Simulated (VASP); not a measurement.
# YS (I4mm) in VASP: further runs

YS is run at these levels: PBEsol; tasks: single point.

Everything below comes from runs of VASP 6.6.1. Logs are shortened: lines on timing, memory, paths and dates and some standing lists are left out, and cuts for length are marked.

### 1 The cell of the first run

It takes space group I4mm (No. 107, tetragonal). The conventional cell has a = 3.880 Å, b = 3.880 Å, c = 5.487 Å, α = 90.00°, β = 90.00°, γ = 90.00°. Within 3.4 Å of Y (site symmetry 4mm) lie 6 S at 2.58 to 2.91 Å. Within 3.4 Å of S (site symmetry 4mm) lie 6 Y at 2.58 to 2.91 Å.

### 2 Single point, PBEsol (shortest bond scaled by 0.94)

The input, INCAR:

```
PREC = Accurate
ENCUT = 520
EDIFF = 1E-7
ISMEAR = -1
SIGMA = 0.03
LREAL = F
LASPH = T
NELM = 60
ALGO = Normal
ISIF = 2
LWAVE = F
LCHARG = T
GGA = PS
LELF = T
LVHAR = T
NBANDS = 16
```

The input, KPOINTS:

```
Automatic mesh
0
Gamma
  7 7 7
```

The input, POSCAR:

```
YS
1.0
    0.0000000000      2.7436500000      2.7436500000
    2.7436500000      0.0000000000      2.7436500000
    2.7436500000      2.7436500000      0.0000000000
Y S
1 1
Direct
    0.4850000000      0.4850000000      0.5150000000
    0.0150000000      0.0150000000     -0.0150000000
```

Potentials or basis: VASP PAW PBE potentials, release 64 (Y_sv, S).

On the command line:

```sh
$ cat potpaw_PBE.64/Y_sv/POTCAR potpaw_PBE.64/S/POTCAR > POTCAR
$ mpirun -np 1 vasp_std > vasp.out
```

OUTCAR:

```text
PREC = Accurate
   ENCUT = 520
   EDIFF = 1E-7
   ISMEAR = -1
   LREAL = F
   LASPH = T
   NELM = 60
   ISIF = 2
   GGA = PS

 ion  position               nearest neighbor table
   1  0.485  0.485  0.515-   2 2.58   2 2.75   2 2.75   2 2.75   2 2.75   2 2.91
   2  0.015  0.015  0.985-   1 2.58   1 2.75   1 2.75   1 2.75   1 2.75   1 2.91

  LATTYP: Found a face centered cubic cell.
 ALAT       =     5.4873000000

  Lattice vectors:

 A1 = (   0.0000000000,   2.7436500000,   2.7436500000)
 A2 = (   2.7436500000,   0.0000000000,   2.7436500000)
 A3 = (   2.7436500000,   2.7436500000,   0.0000000000)

Analysis of symmetry for initial positions (statically):
=====================================================================
 Subroutine PRICEL returns:
 Original cell was already a primitive cell.

 Routine SETGRP: Setting up the symmetry group for a
 face centered cubic supercell.

 Subroutine GETGRP returns: Found  8 space group operations
 (whereof  8 operations were pure point group operations)
 out of a pool of 48 trial point group operations.

The static configuration has the point symmetry C_4v.

Analysis of symmetry for dynamics (positions and initial velocities):
=====================================================================
 Subroutine PRICEL returns:
 Original cell was already a primitive cell.

 Routine SETGRP: Setting up the symmetry group for a
 face centered cubic supercell.

 Subroutine GETGRP returns: Found  8 space group operations
 (whereof  8 operations were pure point group operations)
 out of a pool of 48 trial point group operations.

The dynamic configuration has the point symmetry C_4v.

 Subroutine INISYM returns: Found  8 space group operations
 (whereof  8 operations are pure point group operations),
 and found     1 'primitive' translations

----------------------------------------------------------------------------------------

                                     Primitive cell

  volume of cell :      41.3063

  direct lattice vectors                    reciprocal lattice vectors
     0.000000000  2.743650000  2.743650000    -0.182238988  0.182238988  0.182238988
     2.743650000  0.000000000  2.743650000     0.182238988 -0.182238988  0.182238988
     2.743650000  2.743650000  0.000000000     0.182238988  0.182238988 -0.182238988

  length of vectors
     3.880107040  3.880107040  3.880107040     0.315647187  0.315647187  0.315647187

  position of ions in fractional coordinates (direct lattice)
     0.485000000  0.485000000  0.515000000
     0.015000000  0.015000000  0.985000000

  ion indices of the primitive-cell ions
   primitive index   ion index
                 1           1
                 2           2

----------------------------------------------------------------------------------------

 KPOINTS: Automatic mesh

Automatic generation of k-mesh.
 Grid dimensions read from file:
 generate k-points for:    7    7    7

 Generating k-lattice:

  Cartesian coordinates                     Fractional coordinates (reciprocal lattice)
    -0.026034141  0.026034141  0.026034141     0.142857143  0.000000000  0.000000000
     0.026034141 -0.026034141  0.026034141     0.000000000  0.142857143  0.000000000
     0.026034141  0.026034141 -0.026034141     0.000000000  0.000000000  0.142857143

  Length of vectors
     0.045092455  0.045092455  0.045092455

  Shift w.r.t. Gamma in fractional coordinates (k-lattice)
     0.000000000  0.000000000  0.000000000

 Subroutine IBZKPT returns following result:
 ===========================================

 Found     40 irreducible k-points:

 Following reciprocal coordinates:
            Coordinates               Weight
  0.000000  0.000000  0.000000      1.000000
  0.142857  0.000000  0.000000      8.000000
  0.285714  0.000000  0.000000      8.000000
  0.428571  0.000000  0.000000      8.000000
  0.142857  0.142857  0.000000      2.000000
  0.000000  0.142857  0.142857      4.000000
[... 16 lines left out ...]
 -0.285714  0.285714  0.000000      4.000000
  0.000000 -0.285714  0.285714      8.000000
 [... further k-points ...]
   k-points           NKPTS =     40   k-points in BZ     NKDIM =     40   number of bands    NBANDS=     16
   number of dos      NEDOS =    301   number of ions     NIONS =      2
   total plane-waves  NPLWV =  27000
   dimension x,y,z NGX =    30 NGY =   30 NGZ =   30
   dimension x,y,z NGXF=    60 NGYF=   60 NGZF=   60
   ions per type =               1   1
   NGX,Y,Z   is equivalent  to a cutoff of  12.85, 12.85, 12.85 a.u.
   NGXF,Y,Z  is equivalent  to a cutoff of  25.71, 25.71, 25.71 a.u.
 SYSTEM =  unknown system
   PREC   = accura    normal or accurate (medium, high low for compatibility)
   ISTART =      0    job   : 0-new  1-cont  2-samecut
   ICHARG =      2    charge: 1-file 2-atom 10-const
   ISPIN  =      1    spin polarized calculation?
   LNONCOLLINEAR =      F non collinear calculations
   LSORBIT =      F    spin-orbit coupling
   LASPH  =      T    aspherical Exc in radial PAW
   ENCUT  =  520.0 eV  38.22 Ry    6.18 a.u.   7.21  7.21  7.21*2*pi/ulx,y,z
   NELM   =     60;   NELMIN=  2; NELMDL= -5     # of ELM steps
   EDIFF  = 0.1E-06   stopping-criterion for ELM
   LREAL  =      F    real-space projection
   EDIFFG = 0.1E-05   stopping-criterion for IOM
   NSW    =      0    number of steps for IOM
   IBRION =     -1    ionic relax: 0-MD 1-quasi-New 2-CG
   NFREE  =      0    steps in history (QN), initial steepest desc. (CG)
   ISIF   =      2    stress and relaxation
   ISYM   =      2    0-nonsym 1-usesym 2-fastsym
   POTIM  = 0.5000    time-step for ionic-motion
   TEBEG  =    0.0;   TEEND  =   0.0 temperature during run
   PSTRESS=    0.0 pullay stress
   NELECT =      17.0000    total number of electrons
   NUPDOWN=      -1.0000    fix difference up-down
   EMIN   =  10.00;   EMAX   =-10.00  energy-range for DOS
   EFERMI =   0.00;   METHOD = LEGACY
   ISMEAR =    -1;   SIGMA  =   0.03  broadening in eV -4-tet -1-fermi 0-gaus
   EFERMI_NEDOS =   21; number of points for ismear=-14 and -15
   IALGO  =     38    algorithm
   IMIX   =      4    mixing-type and parameters
     AMIX     =   0.40;   BMIX     =  1.00
     AMIX_MAG =   1.60;   BMIX_MAG =  1.00
  volume/ion in A,a.u.               =      20.65       139.37
  Fermi-wavevector in a.u.,A,eV,Ry     =   1.217734  2.301184 20.175754  1.482876
  Thomas-Fermi vector in A             =   2.353044
   LORBIT       =      0    0 simple, 1 ext, 2 COOP (PROOUT), +10 PAW based schemes
   GGA     = PS    functional components
   LHFCALC =     F    Hartree Fock is set to
   AEXX    =    0.0000 exact exchange contribution
   IVDW    =     0    specifies the selected vdW correction
   LEPSILON=     F    determine dielectric tensor
   LRPA    =     F    only Hartree local field effects (RPA)
 non-spin polarized calculation
  energy-cutoff  :      520.00
  volume of cell :       41.31
 maximum number of plane-waves:      1139
 NGX is ok and might be reduce to    30
   NGX = 15   NGY = 15   NGZ = 15

 number of electron      17.0000000 magnetization

 Free energy of the ion-electron system (eV)
  ---------------------------------------------------
  ext. energy  EPLUGINS =         0.00000000
  ---------------------------------------------------
  free energy    TOTEN  =       -15.36206423 eV

  energy without entropy =      -15.35886971  energy(sigma->0) =      -15.36046697

 E-fermi :   6.8469     XC(G=0): -10.6770

 val. band max:        6.6899376303   @ k =   0.0000   0.0000   0.0000
 cond. band min:       6.8777892347   @ k =   0.0000   0.4286   0.1429
 fundamental gap:      0.1878516044
 Fermi energy:         6.8468693215

 k-point     1 :       0.0000    0.0000    0.0000
  band No.  band energies     occupation
      1     -36.4963      2.00000
      2     -16.4795      2.00000
      3     -16.4561      2.00000
      4     -16.4561      2.00000
      5      -8.3568      2.00000
      6       3.2122      2.00000
[... 8 lines left out ...]
     15      13.3886      0.00000
     16      19.3170      0.00000

 k-point     2 :       0.1429    0.0000    0.0000
  band No.  band energies     occupation
      1     -36.4906      2.00000
      2     -16.5580      2.00000
      3     -16.4750      2.00000
      4     -16.4627      2.00000
      5      -8.1284      2.00000
      6       2.2075      2.00000
[... 8 lines left out ...]
     15      14.2761      0.00000
     16      17.6432      0.00000

 k-point     3 :       0.2857    0.0000    0.0000
  band No.  band energies     occupation
      1     -36.4778      2.00000
      2     -16.7509      2.00000
      3     -16.4903      2.00000
      4     -16.4773      2.00000
      5      -7.5889      2.00000
      6       0.7292      2.00000
[... 8 lines left out ...]
     15      14.7509      0.00000
     16      15.7298      0.00000

 k-point     4 :       0.4286    0.0000    0.0000
  band No.  band energies     occupation
      1     -36.4675      2.00000
      2     -16.8971      2.00000
      3     -16.5018      2.00000
      4     -16.4889      2.00000
      5      -7.1133      2.00000
      6      -0.2551      2.00000
[... 8 lines left out ...]
     15      13.7146      0.00000
     16      13.7253      0.00000
[... 324 lines left out ...]
 k-point    22 :       0.0000   -0.4286    0.2857
  band No.  band energies     occupation
      1     -36.4590      2.00000
      2     -16.7849      2.00000
      3     -16.6493      2.00000
      4     -16.5480      2.00000
      5      -7.3653      2.00000
      6       0.6846      2.00000
[... 8 lines left out ...]
     15      13.6022      0.00000
     16      15.2737      0.00000

 k-point    23 :      -0.2857    0.2857    0.0000
  band No.  band energies     occupation
      1     -36.4623      2.00000
      2     -16.7807      2.00000
      3     -16.6611      2.00000
      4     -16.5071      2.00000
      5      -7.2821      2.00000
      6       0.3210      2.00000
[... 8 lines left out ...]
     15      14.2119      0.00000
     16      15.3029      0.00000

 k-point    24 :       0.0000   -0.2857    0.2857
  band No.  band energies     occupation
      1     -36.4623      2.00000
      2     -16.7919      2.00000
      3     -16.6397      2.00000
      4     -16.5164      2.00000
      5      -7.2777      2.00000
      6       0.3249      2.00000
[... 8 lines left out ...]
     15      14.3271      0.00000
     16      14.7266      0.00000

 [... further k-points ...]
[... 5 lines left out ...]
  --------------------------------------------------------------------------------------
  -------------------------------------------------------------------------------------
  Total       -0.4331610     -0.4331610      0.6615051      0.0000000      0.0000000      0.0000000
  in kB      -16.8013373    -16.8013373     25.6582854      0.0000000      0.0000000      0.0000000
  external PRESSURE =      -2.6481297 kB  Pullay stress =       0.0000000 kB

 VOLUME and BASIS-vectors are now :
 -----------------------------------------------------------------------------
  energy-cutoff  :      520.00
  volume of cell :       41.31
      direct lattice vectors                 reciprocal lattice vectors
     0.000000000  2.743650000  2.743650000    -0.182238988  0.182238988  0.182238988
     2.743650000  0.000000000  2.743650000     0.182238988 -0.182238988  0.182238988
     2.743650000  2.743650000  0.000000000     0.182238988  0.182238988 -0.182238988

 POSITION                                       TOTAL-FORCE (eV/Angst)
 -----------------------------------------------------------------------------------
      2.74365      2.74365      2.66134         0.000000      0.000000      1.260754
      2.74365      2.74365      0.08231         0.000000      0.000000     -1.260754
 -----------------------------------------------------------------------------------
    total drift:                               -0.000000     -0.000000     -0.000216

  FREE ENERGIE OF THE ION-ELECTRON SYSTEM (eV)
  ---------------------------------------------------
  free  energy   TOTEN  =       -15.3620642312 eV

  energy  without entropy=      -15.3588697139  energy(sigma->0) =      -15.36046697
```

It took 34 s on 1 thread of AMD EPYC 7R13 (Zen 3), shared host; peak memory 0.17 GiB.

What came out:

- Free energy: -15.3621 eV
- Pressure: -0.3 GPa
- Largest force: 1.261 eV/Å

Forces on the atoms (eV/Å):
```
Y    0.000  0.000  1.261
S    0.000  0.000 -1.261
```

Stress tensor (GPa, compression positive):
```
-1.68  0.00  0.00
 0.00 -1.68  0.00
 0.00  0.00  2.57
```

Caveat: the cell differs from its parent crystal (shortest bond scaled by 0.94); the PAW data sets were made with another functional, which shifts forces and pressure a little.

### 3 Single point, PBEsol (shortest bond scaled by 0.82)

The input, INCAR:

```
SYSTEM = YS
ALGO     = Normal         ! electronic algorithm
EDIFF    = 1E-6           ! SCF threshold, eV
ENCUT    = 520            ! plane-wave cutoff, eV
GGA      = PS             ! functional
ISIF     = 2              ! what is computed and relaxed
ISMEAR   = -1             ! smearing method
LASPH    = .TRUE.         ! aspherical terms in the spheres
LCHARG   = .TRUE.         ! write CHGCAR
LELF     = .TRUE.         ! ELF
LREAL    = .FALSE.        ! projectors in reciprocal space
LVHAR    = .TRUE.       
LWAVE    = .FALSE.        ! write WAVECAR
NBANDS   = 16             ! bands
NELM     = 80             ! most SCF steps
PREC     = Accurate       ! precision mode
SIGMA    = 0.03           ! smearing width, eV
```

The input, KPOINTS:

```
k-points
0
G
  7 7 7
  0 0 0
```

The input, POSCAR:

```
YS
1.0
    0.0000000000      2.7436500000      2.7436500000
    2.7436500000      0.0000000000      2.7436500000
    2.7436500000      2.7436500000      0.0000000000
Y S
1 1
Direct
    0.4550000000      0.4550000000      0.5450000000
    0.0450000000      0.0450000000     -0.0450000000
```

Potentials or basis: VASP PAW PBE potentials, release 64 (Y_sv, S).

On the command line:

```sh
$ cat potpaw_PBE.64/Y_sv/POTCAR potpaw_PBE.64/S/POTCAR > POTCAR
$ mpirun -np 1 vasp_std > vasp.out
```

Run time: 32 s. Hardware: 1 thread of AMD EPYC 7R13 (Zen 3), shared host; peak memory 0.17 GiB.

It converged, with:

* Free energy: -14.3387 eV
* Pressure: 10.9 GPa
* Largest force: 5.498 eV/Å

Forces in eV/Å, atoms in the order of the input:
```
Y    0.000  0.000  5.498
S    0.000  0.000 -5.498
```

Stress tensor (GPa, compression positive):
```
-2.27  0.00  0.00
 0.00 -2.27  0.00
 0.00  0.00 37.24
```

Levels at points of the mesh, in eV from the Fermi level:
```csv
k point,band 5,band 6,band 7,band 8,band 9,band 10,band 11,band 12,band 13,band 14
"(0.00, 0.00, 0.00)",-14.88,-4.10,-4.10,-3.97,0.21,1.00,1.04,1.04,1.09,2.60
```

Caveat: the cell differs from its parent crystal (shortest bond scaled by 0.82); the PAW data sets were made with another functional, which shifts forces and pressure a little.

### 4 Single point, PBEsol (shortest bond scaled by 0.76)

The input, INCAR:

```
SYSTEM = YS
ALGO     = Normal         ! electronic algorithm
EDIFF    = 1E-7           ! SCF threshold, eV
ENCUT    = 520            ! plane-wave cutoff, eV
GGA      = PS             ! functional
ISIF     = 2              ! what is computed and relaxed
ISMEAR   = -1             ! smearing method
LASPH    = .TRUE.         ! aspherical terms in the spheres
LCHARG   = .FALSE.        ! write CHGCAR
LREAL    = .FALSE.        ! projectors in reciprocal space
LWAVE    = .FALSE.        ! write WAVECAR
NBANDS   = 16             ! bands
NELM     = 100            ! most SCF steps
PREC     = Accurate       ! precision mode
SIGMA    = 0.03           ! smearing width, eV
```

KPOINTS is that of step 3.

The input, POSCAR:

```
YS
1.0
    0.0000000000      2.7436500000      2.7436500000
    2.7436500000      0.0000000000      2.7436500000
    2.7436500000      2.7436500000      0.0000000000
Y S
1 1
Direct
    0.4400000000      0.4400000000      0.5600000000
    0.0600000000      0.0600000000     -0.0600000000
```

On the command line:

```sh
$ cat potpaw_PBE.64/Y_sv/POTCAR potpaw_PBE.64/S/POTCAR > POTCAR
$ mpirun -np 1 vasp_std > vasp.out
```

It took 33 s on 1 thread of AMD EPYC 7R13 (Zen 3), shared host; peak memory 0.17 GiB.

It converged, with:

| Quantity | Value |
| --- | --- |
| Free energy | -13.0685 eV |
| Pressure | 22.5 GPa |
| Largest force | 10.303 eV/Å |

Forces in eV/Å, atoms in the order of the input:
```
Y     0.000   0.000  10.303
S     0.000   0.000 -10.303
```

Stress tensor (GPa, compression positive):
```
-3.18  0.00  0.00
 0.00 -3.18  0.00
 0.00  0.00 73.98
```

Levels at points of the mesh, in eV from the Fermi level:
| k point | band 7 | band 8 | band 9 | band 10 | band 11 | band 12 |
| --- | --- | --- | --- | --- | --- | --- |
| (0.00, 0.00, 0.00) | -4.58 | -4.10 | 0.42 | 0.91 | 1.15 | 1.71 |

Caveat: the cell differs from its parent crystal (shortest bond scaled by 0.76); the PAW data sets were made with another functional, which shifts forces and pressure a little.
